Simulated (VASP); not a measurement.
# YTe (P-6m2) in VASP: notebook

One crystal, YTe, is run at these levels: PBEsol; tasks: relaxation of cell and atoms.

Program: VASP 6.6.1. These are calculated values, not measurements. Logs are shortened: lines on timing, memory, paths and dates and some standing lists are left out, and cuts for length are marked.

**1. Starting point**

Symmetry: P-6m2, No. 187, hexagonal system. The conventional cell has a = 3.967 Å, b = 3.967 Å, c = 3.932 Å, α = 90.00°, β = 90.00°, γ = 120.00°. Y (site symmetry -6m2) is surrounded by 6 Te at 3.02 Å. Te (site symmetry -6m2) is surrounded by 6 Y at 3.02 Å.

The cell comes from a database or a generator and needn't be the stable form of this composition.

**2. Relaxation of cell and atoms, PBEsol, collinear spin, typed start, target pressure 4 GPa, at which the enthalpy is minimised**

INCAR reads:

```
ALGO = Normal
EDIFF = 1E-6
EDIFFG = -0.008
ENCUT = 600
GGA = PS
IBRION = 2
ISIF = 3
ISMEAR = 0
ISPIN = 2
LASPH = True
LCHARG = False
LMAXMIX = 4
LORBIT = 11
LREAL = False
LWAVE = False
MAGMOM = 0.27 0
NELM = 150
NSW = 70
PREC = Accurate
PSTRESS = 40.0
SIGMA = 0.1
```

KPOINTS reads:

```
k-points
0
Gamma
  12 12 10
```

POSCAR reads:

```
YTe
1.0
    3.9669991283      0.0000000000      0.0000000000
   -1.9834995641      3.4355220219      0.0000000000
    0.0000000000      0.0000000000      3.9318758854
Y Te
1 1
Direct
    0.3333333333      0.6666666667      0.0000000000
    0.6666666667      0.3333333333      0.5000000000
```

Potentials or basis: VASP PAW PBE potentials, release 64 (Y_sv, Te).

Command:

```
$ cat potpaw_PBE.64/Y_sv/POTCAR potpaw_PBE.64/Te/POTCAR > POTCAR
$ mpirun -np 1 vasp_std > vasp.out
```

OUTCAR:

```text
EDIFF = 1E-6
   EDIFFG = -0.008
   ENCUT = 600
   GGA = PS
   IBRION = 2
   ISIF = 3
   ISMEAR = 0
   ISPIN = 2
   LASPH = True
   LORBIT = 11
   LREAL = False
   NELM = 150
   NSW = 70
   PREC = Accurate
   PSTRESS = 40.0

 ion  position               nearest neighbor table
   1  0.333  0.667  0.000-   2 3.02   2 3.02   2 3.02   2 3.02   2 3.02   2 3.02
   2  0.667  0.333  0.500-   1 3.02   1 3.02   1 3.02   1 3.02   1 3.02   1 3.02

  LATTYP: Found a hexagonal cell.
 ALAT       =     3.9669991283
 C/A-ratio  =     0.9911461430

  Lattice vectors:

 A1 = (   3.9669991283,   0.0000000000,   0.0000000000)
 A2 = (  -1.9834995641,   3.4355220219,   0.0000000000)
 A3 = (   0.0000000000,   0.0000000000,   3.9318758854)

Analysis of symmetry for initial positions (statically):
=====================================================================
 Subroutine PRICEL returns:
 Original cell was already a primitive cell.

 Routine SETGRP: Setting up the symmetry group for a
 hexagonal supercell.

 Subroutine GETGRP returns: Found 12 space group operations
 (whereof 12 operations were pure point group operations)
 out of a pool of 24 trial point group operations.

The static configuration has the point symmetry D_3h.

Analysis of symmetry for dynamics (positions and initial velocities):
=====================================================================
 Subroutine PRICEL returns:
 Original cell was already a primitive cell.

 Routine SETGRP: Setting up the symmetry group for a
 hexagonal supercell.

 Subroutine GETGRP returns: Found 12 space group operations
 (whereof 12 operations were pure point group operations)
 out of a pool of 24 trial point group operations.

The dynamic configuration has the point symmetry D_3h.

Analysis of structural, dynamic, and magnetic symmetry:
=====================================================================
 Subroutine PRICEL returns:
 Original cell was already a primitive cell.

 Routine SETGRP: Setting up the symmetry group for a
 hexagonal supercell.

 Subroutine GETGRP returns: Found 12 space group operations
 (whereof 12 operations were pure point group operations)
 out of a pool of 24 trial point group operations.

The overall configuration has the point symmetry D_3h.

 Subroutine INISYM returns: Found 12 space group operations
 (whereof 12 operations are pure point group operations),
 and found     1 'primitive' translations

----------------------------------------------------------------------------------------

                                     Primitive cell

  volume of cell :      53.5864

  direct lattice vectors                    reciprocal lattice vectors
     3.966999128  0.000000000  0.000000000     0.252079713  0.145538290  0.000000000
    -1.983499564  3.435522022  0.000000000     0.000000000  0.291076580  0.000000000
     0.000000000  0.000000000  3.931875885     0.000000000  0.000000000  0.254331528

  length of vectors
     3.966999128  3.966999128  3.931875885     0.291076580  0.291076580  0.254331528

  position of ions in fractional coordinates (direct lattice)
     0.333333333  0.666666667  0.000000000
     0.666666667  0.333333333  0.500000000

  ion indices of the primitive-cell ions
   primitive index   ion index
                 1           1
                 2           2

----------------------------------------------------------------------------------------

 KPOINTS: k-points

Automatic generation of k-mesh.
 Grid dimensions read from file:
 generate k-points for:   12   12   10

 Generating k-lattice:

  Cartesian coordinates                     Fractional coordinates (reciprocal lattice)
     0.021006643  0.012128191  0.000000000     0.083333333  0.000000000  0.000000000
     0.000000000  0.024256382  0.000000000     0.000000000  0.083333333  0.000000000
     0.000000000  0.000000000  0.025433153     0.000000000  0.000000000  0.100000000

  Length of vectors
     0.024256382  0.024256382  0.025433153

  Shift w.r.t. Gamma in fractional coordinates (k-lattice)
     0.000000000  0.000000000  0.000000000

 Subroutine IBZKPT returns following result:
 ===========================================

 Found    114 irreducible k-points:

 Following reciprocal coordinates:
            Coordinates               Weight
  0.000000  0.000000  0.000000      1.000000
  0.083333 -0.000000  0.000000      6.000000
  0.166667 -0.000000  0.000000      6.000000
  0.250000  0.000000  0.000000      6.000000
  0.333333 -0.000000  0.000000      6.000000
  0.416667  0.000000  0.000000      6.000000
[... 16 lines left out ...]
  0.250000  0.000000  0.100000     12.000000
  0.333333 -0.000000  0.100000     12.000000
 [... further k-points ...]
   k-points           NKPTS =    114   k-points in BZ     NKDIM =    114   number of bands    NBANDS=     12
   number of dos      NEDOS =    301   number of ions     NIONS =      2
   total plane-waves  NPLWV =  32768
   dimension x,y,z NGX =    32 NGY =   32 NGZ =   32
   dimension x,y,z NGXF=    64 NGYF=   64 NGZF=   64
   ions per type =               1   1
   NGX,Y,Z   is equivalent  to a cutoff of  13.41, 13.41, 13.53 a.u.
   NGXF,Y,Z  is equivalent  to a cutoff of  26.82, 26.82, 27.06 a.u.
 SYSTEM =  unknown system
   PREC   = accura    normal or accurate (medium, high low for compatibility)
   ISTART =      0    job   : 0-new  1-cont  2-samecut
   ICHARG =      2    charge: 1-file 2-atom 10-const
   ISPIN  =      2    spin polarized calculation?
   LNONCOLLINEAR =      F non collinear calculations
   LSORBIT =      F    spin-orbit coupling
   LASPH  =      T    aspherical Exc in radial PAW
   ENCUT  =  600.0 eV  44.10 Ry    6.64 a.u.   7.92  7.92  7.85*2*pi/ulx,y,z
   NELM   =    150;   NELMIN=  2; NELMDL= -5     # of ELM steps
   EDIFF  = 0.1E-05   stopping-criterion for ELM
   LREAL  =      F    real-space projection
   EDIFFG = -.8E-02   stopping-criterion for IOM
   NSW    =     70    number of steps for IOM
   IBRION =      2    ionic relax: 0-MD 1-quasi-New 2-CG
   NFREE  =      1    steps in history (QN), initial steepest desc. (CG)
   ISIF   =      3    stress and relaxation
   ISYM   =      2    0-nonsym 1-usesym 2-fastsym
   POTIM  = 0.5000    time-step for ionic-motion
   TEBEG  =    0.0;   TEEND  =   0.0 temperature during run
   PSTRESS=   40.0 pullay stress
   NELECT =      17.0000    total number of electrons
   NUPDOWN=      -1.0000    fix difference up-down
   EMIN   =  10.00;   EMAX   =-10.00  energy-range for DOS
   EFERMI =   0.00;   METHOD = LEGACY
   ISMEAR =     0;   SIGMA  =   0.10  broadening in eV -4-tet -1-fermi 0-gaus
   EFERMI_NEDOS =   21; number of points for ismear=-14 and -15
   IALGO  =     38    algorithm
   IMIX   =      4    mixing-type and parameters
     AMIX     =   0.40;   BMIX     =  1.00
     AMIX_MAG =   1.60;   BMIX_MAG =  1.00
  volume/ion in A,a.u.               =      26.79       180.81
  Fermi-wavevector in a.u.,A,eV,Ry     =   1.116536  2.109948 16.961754  1.246654
  Thomas-Fermi vector in A             =   2.253151
   LORBIT       =     11    0 simple, 1 ext, 2 COOP (PROOUT), +10 PAW based schemes
   GGA     = PS    functional components
   LHFCALC =     F    Hartree Fock is set to
   AEXX    =    0.0000 exact exchange contribution
   IVDW    =     0    specifies the selected vdW correction
   LEPSILON=     F    determine dielectric tensor
   LRPA    =     F    only Hartree local field effects (RPA)
 conjugate gradient relaxation of ions
 spin polarized calculation
 Gauss-broadening in eV      SIGMA  =   0.10
  energy-cutoff  :      600.00
  volume of cell :       53.59
 maximum number of plane-waves:      1806
 NGX is ok and might be reduce to    32
   NGX = 15   NGY = 15   NGZ = 15

--------------------------------------- Ionic step        1  -------------------------------------------

 number of electron      17.0000000 magnetization       0.6414064

 Free energy of the ion-electron system (eV)
  ---------------------------------------------------
  ext. energy  EPLUGINS =         0.00000000
  ---------------------------------------------------
  free energy    TOTEN  =       -13.05016381 eV

  energy without entropy =      -13.04484277  energy(sigma->0) =      -13.04750329

------------------------ aborting loop because EDIFF is reached ----------------------------------------

  FORCE on cell =-STRESS in cart. coord.  units (eV):
  Direction    XX          YY          ZZ          XY          YZ          ZX
  --------------------------------------------------------------------------------------
  -------------------------------------------------------------------------------------
  Total        1.3296994      1.3296994      1.6229602      0.0000000      0.0000000     -0.0000000
  in kB       39.7566156     39.7566156     48.5248056      0.0000000      0.0000000     -0.0000000
  external PRESSURE =       2.6793456 kB  Pullay stress =      40.0000000 kB

 VOLUME and BASIS-vectors are now :
 -----------------------------------------------------------------------------
  energy-cutoff  :      600.00
  volume of cell :       53.59
      direct lattice vectors                 reciprocal lattice vectors
     3.966999128  0.000000000  0.000000000     0.252079713  0.145538290  0.000000000
    -1.983499564  3.435522022  0.000000000     0.000000000  0.291076580  0.000000000
     0.000000000  0.000000000  3.931875885     0.000000000  0.000000000  0.254331528
[... 84 lines left out ...]
  FREE ENERGIE OF THE ION-ELECTRON SYSTEM (eV)
  ---------------------------------------------------
  free  energy   TOTEN  =       -13.0576565174 eV

  energy  without entropy=      -13.0523066403  energy(sigma->0) =      -13.05498158

  enthalpy is  TOTEN    =       -11.7130877946 eV   P V=        1.3445687229

--------------------------------------- Ionic step        4  -------------------------------------------

 number of electron      17.0000000 magnetization       0.6451013

 Free energy of the ion-electron system (eV)
  ---------------------------------------------------
  ext. energy  EPLUGINS =         0.00000000
  ---------------------------------------------------
  free energy    TOTEN  =       -13.05343937 eV

  energy without entropy =      -13.04808925  energy(sigma->0) =      -13.05076431

 E-fermi :   6.6029     XC(G=0): -10.2527

 val. band max:        6.5984148974   @ k =   0.3333   0.1667   0.0000
 cond. band min:       6.6052858848   @ k =   0.5000   0.0000   0.2000
 fundamental gap:      0.0068709874
 Fermi energy:         6.6029413568

 spin component 1

 k-point     1 :       0.0000    0.0000    0.0000
  band No.  band energies     occupation
      1     -36.2043      1.00000
      2     -16.2361      1.00000
      3     -16.2361      1.00000
      4     -16.2328      1.00000
      5      -6.2016      1.00000
      6       4.4482      1.00000
      7       4.4482      1.00000
      8       4.6488      1.00000
      9       5.1430      1.00000
     10       8.6346      0.00000
     11       9.2152      0.00000
     12       9.2152      0.00000

 k-point     2 :       0.0833   -0.0000    0.0000
  band No.  band energies     occupation
      1     -36.2033      1.00000
      2     -16.2527      1.00000
      3     -16.2396      1.00000
      4     -16.2302      1.00000
      5      -6.1319      1.00000
      6       4.0690      1.00000
      7       4.4673      1.00000
      8       4.5732      1.00000
      9       5.2350      1.00000
     10       8.9490      0.00000
     11       9.1763      0.00000
     12       9.3527      0.00000
[... 316 lines left out ...]
 k-point    24 :       0.3333   -0.0000    0.1000
  band No.  band energies     occupation
      1     -36.1925      1.00000
      2     -16.4136      1.00000
      3     -16.2734      1.00000
      4     -16.2198      1.00000
      5      -5.2814      1.00000
      6       1.6788      1.00000
      7       3.6514      1.00000
      8       4.5112      1.00000
      9       5.8439      1.00000
     10       8.7476      0.00000
     11       8.8140      0.00000
     12       9.6687      0.00000

 [... further k-points ...]

 spin component 2

 k-point     1 :       0.0000    0.0000    0.0000
  band No.  band energies     occupation
      1     -36.0648      1.00000
      2     -16.1067      1.00000
      3     -16.0370      1.00000
      4     -16.0370      1.00000
      5      -6.1336      1.00000
      6       4.6266      1.00000
      7       4.6266      1.00000
      8       4.7484      1.00000
      9       5.6351      1.00000
     10       9.2071      0.00000
     11       9.3986      0.00000
     12       9.3986      0.00000

 k-point     2 :       0.0833   -0.0000    0.0000
  band No.  band energies     occupation
      1     -36.0638      1.00000
      2     -16.1041      1.00000
      3     -16.0529      1.00000
      4     -16.0403      1.00000
      5      -6.0659      1.00000
      6       4.2459      1.00000
      7       4.6375      1.00000
      8       4.6745      1.00000
      9       5.7547      1.00000
     10       9.3607      0.00000
     11       9.4318      0.00000
     12       9.5343      0.00000
[... 352 lines left out ...]
 POSITION                                       TOTAL-FORCE (eV/Angst)
 -----------------------------------------------------------------------------------
     -0.00000      2.28419      3.95971        -0.000000      0.000000      0.000000
      1.97817      1.14210      1.97986         0.000000     -0.000000     -0.000000
 -----------------------------------------------------------------------------------
    total drift:                                0.000000     -0.000000     -0.000000

  FREE ENERGIE OF THE ION-ELECTRON SYSTEM (eV)
  ---------------------------------------------------
  free  energy   TOTEN  =       -13.0534393726 eV

  energy  without entropy=      -13.0480892485  energy(sigma->0) =      -13.05076431

  enthalpy is  TOTEN    =       -11.7133597170 eV   P V=        1.3400796555

 reached required accuracy - stopping structural energy minimisation

 total charge

# of ion       s       p       d       f       tot
--------------------------------------------------
    1        2.166   6.327   1.111   0.038   9.642
    2        1.339   2.157   0.041   0.000   3.537
--------------------------------------------------
tot          3.505   8.484   1.153   0.038  13.180

 magnetization (x)

# of ion       s       p       d       f       tot
--------------------------------------------------
    1        0.018   0.060   0.263   0.002   0.343
    2       -0.003  -0.018   0.014   0.000  -0.006
--------------------------------------------------
tot          0.015   0.042   0.278   0.002   0.336
```

Wall time 3 min (1 thread of Intel Xeon Platinum 8488C (Sapphire Rapids), shared host); peak memory 0.35 GiB.

Results:

```
Free energy                                            : -13.0534 eV
Relaxed volume                                         : 26.84 Å³/atom
Relaxed cell                                           : a = 3.956 Å, b = 3.956 Å, c = 3.960 Å, α = 90.00°, β = 90.00°, γ = 120.00°
Space group after relaxing (to 0.05 Å)                 : P-6m2 (No. 187)
Energy change on relaxing (the enthalpy is what falls) : -1.6 meV/atom
Ionic steps                                            : 4
Pressure after relaxing                                : 4.0 GPa
Band gap on the k mesh                                 : none (metal or under the smearing width)
Net moment                                             : 0.65 μB per cell
Site moments                                           : Y +0.34; Te -0.01 μB
Valence electrons inside the program's atomic spheres  : Y 9.64; Te 3.54
```

The path:
| step | energy change (eV) | largest force (eV/Å) | pressure (GPa) | volume (Å³) |
| --- | --- | --- | --- | --- |
| 1 | 0.0000 | 0.0000 | 4.27 | 53.59 |
| 2 | -0.0094 | 0.0000 | 3.65 | 53.93 |
| 3 | -0.0075 | 0.0000 | 3.78 | 53.86 |
| 4 | -0.0033 | 0.0000 | 3.99 | 53.68 |

Final structure:
```
Y Te
1.0
     3.95634    0.00000    0.00000
    -1.97817    3.42629    0.00000
     0.00000    0.00000    3.95971
Y Te
1 1
Direct
  0.33333 0.66667 0.00000
  0.66667 0.33333 0.50000
```

Levels at points of the mesh, in eV from the Fermi level:
Spin up:
```tsv
k point	band 6	band 7	band 8	band 9	band 10	band 11	band 12
(0.00, 0.00, 0.00)	-2.15	-2.15	-1.95	-1.46	2.03	2.61	2.61
(0.50, 0.00, 0.00)	-5.70	-2.80	-2.00	-1.10	2.10	3.39	3.50
(0.00, 0.00, 0.50)	-6.25	-1.59	-1.59	0.78	0.78	2.60	2.60
(0.50, 0.00, 0.50)	-4.73	-4.55	-3.02	-0.54	2.85	3.51	3.76
```
Spin down:
| k point | band 6 | band 7 | band 8 | band 9 | band 10 | band 11 |
| --- | --- | --- | --- | --- | --- | --- |
| (0.00, 0.00, 0.00) | -1.98 | -1.98 | -1.85 | -0.97 | 2.60 | 2.80 |
| (0.50, 0.00, 0.00) | -5.53 | -2.69 | -1.93 | -0.61 | 2.30 | 3.69 |
| (0.00, 0.00, 0.50) | -5.93 | -1.53 | -1.53 | 1.24 | 1.24 | 2.76 |
| (0.50, 0.00, 0.50) | -4.57 | -4.45 | -2.94 | 0.32 | 3.06 | 3.84 |

Caveat: the cell is relaxed towards a set pressure, so the enthalpy falls and the energy may rise; the PAW data sets were made with another functional, which shifts forces and pressure a little. The run has no spin-orbit coupling, so splittings on Te are missing.

(Continued in part 2 of 2.)
